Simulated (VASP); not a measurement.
# ZnCu2SnS4 with LDA: from relaxation to properties, part 4 of 4

Wanted: the relaxed cell of ZnCu2SnS4 and its properties. The start is a cell from a database of measured crystal structures.

VASP 6.6.1, plane waves and PAW; the level of theory is named at each step.

So far, gap on the k-mesh (eV): 0.194 in steps 2, 3 and 4. The relaxed cell has a = 5.321, c = 10.628 Å (conventional setting).

### 6. Density of states (LDA) (continued)

Level of this step: LDA, no spin polarisation; plane waves and PAW (Sn_d, Zn, Cu, S) (VASP).

The density of states has structure finer than the step of the table below, so its rows give means over 0.25 eV, whole bins alone (the curve runs from -6.66 to 4.22 eV). Peaks (eV: height): total -4.119: 21.3, -3.747: 22.6, -2.410: 33.6, -2.262: 27.3; Cu d -2.410: 29.7, -2.262: 23.4, -2.132: 13.8, -1.723: 8.83; S p -4.193: 6.80, -4.119: 6.72, -3.747: 6.59, -3.543: 4.49; Zn d -5.288: 0.352, -3.747: 1.16, -3.543: 0.802; Sn s -2.447: 0.126, -1.723: 0.116, 1.229: 0.796.

States under -6.7 eV and over 4.2 eV are left out, among them most of the Zn d (centred near -7.3 eV) states. Table of density of states by energy, zero at the valence-band top; means over each step; values in states/eV/cell:

| energy (eV) | total | Cu d | S p | Zn d | Sn s |
| --- | --- | --- | --- | --- | --- |
| -6.50 | 1.66 | 0.0330 | 0.448 | 0.0648 | 0.00119 |
| -6.25 | 5.33 | 0.223 | 1.50 | 0.134 | 0.00907 |
| -6.00 | 3.53 | 0.142 | 1.03 | 0.109 | 0.0105 |
| -5.75 | 3.93 | 0.189 | 1.18 | 0.169 | 0.00425 |
| -5.50 | 3.35 | 0.247 | 1.01 | 0.177 | 0.00514 |
| -5.25 | 4.78 | 0.475 | 1.49 | 0.209 | 0.0151 |
| -5.00 | 4.93 | 0.603 | 1.54 | 0.208 | 0.0212 |
| -4.75 | 5.27 | 0.766 | 1.72 | 0.144 | 0.0178 |
| -4.50 | 9.11 | 1.64 | 3.06 | 0.154 | 0.0196 |
| -4.25 | 12.9 | 3.70 | 4.20 | 0.142 | 0.0124 |
| -4.00 | 7.67 | 2.60 | 2.41 | 0.111 | 0.00487 |
| -3.75 | 9.61 | 3.02 | 2.79 | 0.486 | 0.0244 |
| -3.50 | 11.1 | 3.00 | 3.42 | 0.619 | 0.0309 |
| -3.25 | 3.91 | 1.18 | 1.17 | 0.214 | 0.0106 |
| -3.00 | 0 | 0 | 0 | 0 | 0 |
| -2.75 | 0.231 | 0.186 | 0.00474 | 3.5e-4 | 0.00920 |
| -2.50 | 10.5 | 9.10 | 0.125 | 0.0105 | 0.0821 |
| -2.25 | 17.6 | 14.9 | 0.491 | 0.0630 | 0.0647 |
| -2.00 | 7.27 | 5.52 | 0.415 | 0.0438 | 0.0357 |
| -1.75 | 10.1 | 6.98 | 0.866 | 0.0674 | 0.0878 |
| -1.50 | 8.35 | 5.22 | 1.05 | 0.0784 | 0.0339 |
| -1.25 | 7.46 | 4.44 | 1.02 | 0.0446 | 0.0307 |
| -1.00 | 5.68 | 3.07 | 0.993 | 0.0449 | 0.0248 |
| -0.75 | 6.54 | 3.27 | 1.37 | 0.0580 | 0.0292 |
| -0.50 | 4.52 | 2.10 | 1.12 | 0.0580 | 0.0138 |
| -0.25 | 1.79 | 0.777 | 0.519 | 0.0331 | 0.00315 |
| 0.00 | 0.161 | 0.0682 | 0.0509 | 0.00348 | 9.0e-5 |
| 0.25 | 0.00223 | 1.9e-4 | 5.6e-4 | 0 | 2.7e-4 |
| 0.50 | 0.0500 | 0.00499 | 0.0134 | 2.2e-4 | 0.00697 |
| 0.75 | 0.593 | 0.0463 | 0.177 | 0.00273 | 0.108 |
| 1.00 | 2.10 | 0.152 | 0.671 | 0.0116 | 0.381 |
| 1.25 | 3.37 | 0.270 | 1.14 | 0.0274 | 0.628 |
| 1.50 | 1.80 | 0.101 | 0.680 | 0.0144 | 0.354 |
| 1.75 | 0.0981 | 0.00767 | 0.0188 | 0.00118 | 0.00856 |
| 2.00 | 0.706 | 0.0632 | 0.0354 | 0.00990 | 4.7e-4 |
| 2.25 | 1.37 | 0.0987 | 0.0880 | 0.0168 | 8.5e-4 |
| 2.50 | 2.54 | 0.139 | 0.193 | 0.0259 | 0.00355 |
| 2.75 | 4.93 | 0.215 | 0.458 | 0.0412 | 0.0205 |
| 3.00 | 5.00 | 0.215 | 0.528 | 0.0417 | 0.0268 |
| 3.25 | 5.23 | 0.217 | 0.613 | 0.0444 | 0.0185 |
| 3.50 | 4.06 | 0.178 | 0.551 | 0.0307 | 0.0189 |
| 3.75 | 3.52 | 0.143 | 0.553 | 0.0277 | 0.0238 |
| 4.00 | 3.30 | 0.108 | 0.523 | 0.0263 | 0.0270 |

The gap on this mesh is 0.19 eV. In the top eV of the valence band the largest shares in the PAW spheres are Cu d 49 % and S p 23 %. The rest lies in smaller channels or between the spheres.

### 7. Bands along the symmetry lines (LDA + SOC)

This step: LDA, spin-orbit coupling, no spin polarisation; plane waves and PAW (Sn_d, Zn, Cu, S) (VASP 6.6.1).

The mesh alone shows little of the dispersion and can miss band extrema, so KPOINTS_OPT adds a path through the symmetry points after the self-consistent cycle. Spin-orbit coupling needs spinors and the noncollinear program, where each band holds one electron.

The input, INCAR:

```
SYSTEM = ZnCu2SnS4
PREC = Accurate
ENCUT = 400
EDIFF = 1E-06
NELM = 100
ISMEAR = -1
SIGMA = 0.05
LREAL = .FALSE.
ALGO = Normal
GGA = CA
LNONCOLLINEAR = .TRUE.
MAGMOM = 0 0 0 0 0 0 0 0 0 0 0 0 0 0 0 0 0 0 0 0 0 0 0 0
NBANDS = 88
GGA_COMPAT = .FALSE.
LASPH = .TRUE.
LSORBIT = .TRUE.
LMAXMIX = 4
LORBIT = 11
LWAVE = .FALSE.
LCHARG = .FALSE.
KPAR = 4
```

The input, POSCAR:

```
ZnCu2SnS4
1.0
   -2.6607423928      2.6607423911      5.3138514369
    2.6607423928     -2.6607423911      5.3138514369
    2.6607423911      2.6607423928     -5.3138514369
Sn Zn Cu S
1 1 2 4
Direct
    0.5000000000      0.5000000000      0.0000000000
    0.2500000000      0.7500000000      0.5000000000
    0.7500000000      0.2500000000      0.5000000000
    0.0000000000      0.0000000000      0.0000000000
    0.6387953666      0.6299819112      0.5292261405
    0.8904307739      0.3612046334      0.9911865446
    0.1007557707      0.1095692261      0.4707738595
    0.3700180888      0.8992442293      0.0088134554
```

The input, KPOINTS:

```
Automatic mesh
0
Gamma
6 6 6
0 0 0
```

The input, KPOINTS_OPT:

```
Line mode
12
Line-mode
Reciprocal
  0.00000000   0.00000000   0.00000000 GAMMA
  0.00000000   0.00000000   0.50000000 X

  0.00000000   0.00000000   0.50000000 X
 -0.12535938   0.12535938   0.50000000 Y

 -0.12535938   0.12535938   0.50000000 Y
 -0.31267969   0.31267969   0.31267969 S

 -0.31267969   0.31267969   0.31267969 S
  0.00000000   0.00000000   0.00000000 GAMMA

  0.00000000   0.00000000   0.00000000 GAMMA
  0.50000000   0.50000000  -0.50000000 Z

  0.50000000   0.50000000  -0.50000000 Z
  0.31267969   0.68732031  -0.31267969 S1

  0.31267969   0.68732031  -0.31267969 S1
  0.00000000   0.50000000   0.00000000 N

  0.00000000   0.50000000   0.00000000 N
  0.25000000   0.25000000   0.25000000 P

  0.25000000   0.25000000   0.25000000 P
  0.50000000   0.50000000  -0.12535938 Y1

  0.50000000   0.50000000  -0.12535938 Y1
  0.50000000   0.50000000  -0.50000000 Z

  0.00000000   0.00000000   0.50000000 X
  0.25000000   0.25000000   0.25000000 P
```

Potentials, in the order of the species: Sn_d, Zn, Cu and S (LDA family, release 64).

Run with:

```console
$ mpirun -np 4 vasp_ncl
```

The log of the run:

```text
[... set-up lines as in an earlier step ...]
 entering main loop
       N       E                     dE             d eps       ncg     rms          rms(c)
DAV:   1     0.766424924750E+03    0.76642E+03   -0.25960E+04 10256   0.180E+03
DAV:   2     0.125438620514E+03   -0.64099E+03   -0.61267E+03 10208   0.526E+02
DAV:   3    -0.243648364835E+02   -0.14980E+03   -0.14244E+03 11712   0.236E+02
DAV:   4    -0.407157059499E+02   -0.16351E+02   -0.16055E+02 14776   0.813E+01
[...]
DAV:  16    -0.385253736934E+02    0.10323E-04   -0.25806E-05 14896   0.122E-01    0.983E-03
DAV:  17    -0.385253745188E+02   -0.82539E-06   -0.14206E-05 13824   0.234E-02    0.286E-03
DAV:  18    -0.385253745050E+02    0.13812E-07   -0.40042E-07  6400   0.124E-02
   1 F= -.38525375E+02 E0= -.38525005E+02  d E =-.738696E-03  mag=     0.0000    -0.0000    -0.0000
 Start KPOINTS_OPT (optional k-point list driver)
k-point batch [1-58\132]
       N       E                     dE             ncg
DAV:   1     0.367738908777E+05   -0.20125E+05    10400
DAV:   2    -0.110306358764E+03   -0.36884E+05    10208
DAV:   3    -0.874890066922E+04   -0.86386E+04    11600
DAV:   4    -0.963457067289E+04   -0.88567E+03    14352
[...]
DAV:   9    -0.966646288929E+04   -0.98156E-04    14344
DAV:  10    -0.966646289544E+04   -0.61585E-05     8248
DAV:  11    -0.966646289628E+04   -0.83193E-06     7840
k-point batch [59-116\132]
       N       E                     dE             ncg
DAV:   1     0.366257490869E+05   -0.42728E+05    10360
DAV:   2    -0.168562948923E+03   -0.36794E+05    10216
DAV:   3    -0.878943071729E+04   -0.86209E+04    11592
DAV:   4    -0.966396299955E+04   -0.87453E+03    14344
DAV:   5    -0.969374067882E+04   -0.29778E+02    14544
DAV:   6    -0.969486864764E+04   -0.11280E+01    15392
DAV:   7    -0.969489791814E+04   -0.29270E-01    14840
DAV:   8    -0.969489932670E+04   -0.14086E-02    15512
DAV:   9    -0.969489937499E+04   -0.48291E-04    14248
```

Elapsed: 37 min, on 4 MPI ranks of AMD EPYC 7R43, shared host.

The run was cut off at its time limit.

The self-consistent loop had finished, and the limit fell in the path of KPOINTS_OPT; fewer path points or more time would be the way on.

### 8. Outcome

| Quantity | Value |
| --- | --- |
| relaxed volume | 18.81 Å³/atom |
| relaxed conventional cell a, b, c | 5.321, 5.321, 10.628 Å |
| space group after relaxing, within 0.02 Å | I-4 (No. 82) |
| band gap | 0.193 eV, direct |
| gap among the points of the DOS mesh alone, an upper bound | 0.194 eV |

With LDA, ZnCu2SnS4 relaxes to 18.81 Å³/atom in space group I-4 (held by the symmetry of the run) and has a direct gap of 0.193 eV. Against the listed cell the volume lies -6.1 % (a -2.1 %, c -2.0 %). Not obtained: bands along the symmetry lines (LDA + SOC), because the run hit its time limit. Band structure (LDA): On this path the gap is direct, 0.19 eV, with the valence top at Γ and the conduction bottom at Γ. LASPH was switched on together with spin-orbit coupling, so shifts put down to the coupling hold both changes. Spin-orbit coupling is left out, and with elements this heavy it would split and shift bands near the edges, and it can change the kind of a small gap. Magnetism was not tested. No search among competing phases was made, and a listed structure need not be the one stable at ambient conditions. All values are for a static lattice at zero temperature.

[Lines on the potential files, build, host, timing and source positions are cut from VASP's logs without a mark.]

[Logs are printed without paths, hosts, clocks, repeated set-up lines and the standing remarks that a program may print on its own settings, such as how far it seeks lower states.]

[Hosts, paths, dates, database ids (printed as entryN), source tags and the programs' standing remarks are cut or masked in the printed files.]

[A measured line is paired with the nearest computed mode of its activity, which favours agreement.]

[In band tables of VASP the shares of atoms and orbitals are scaled to a sum of 1 inside the atoms' spheres.]
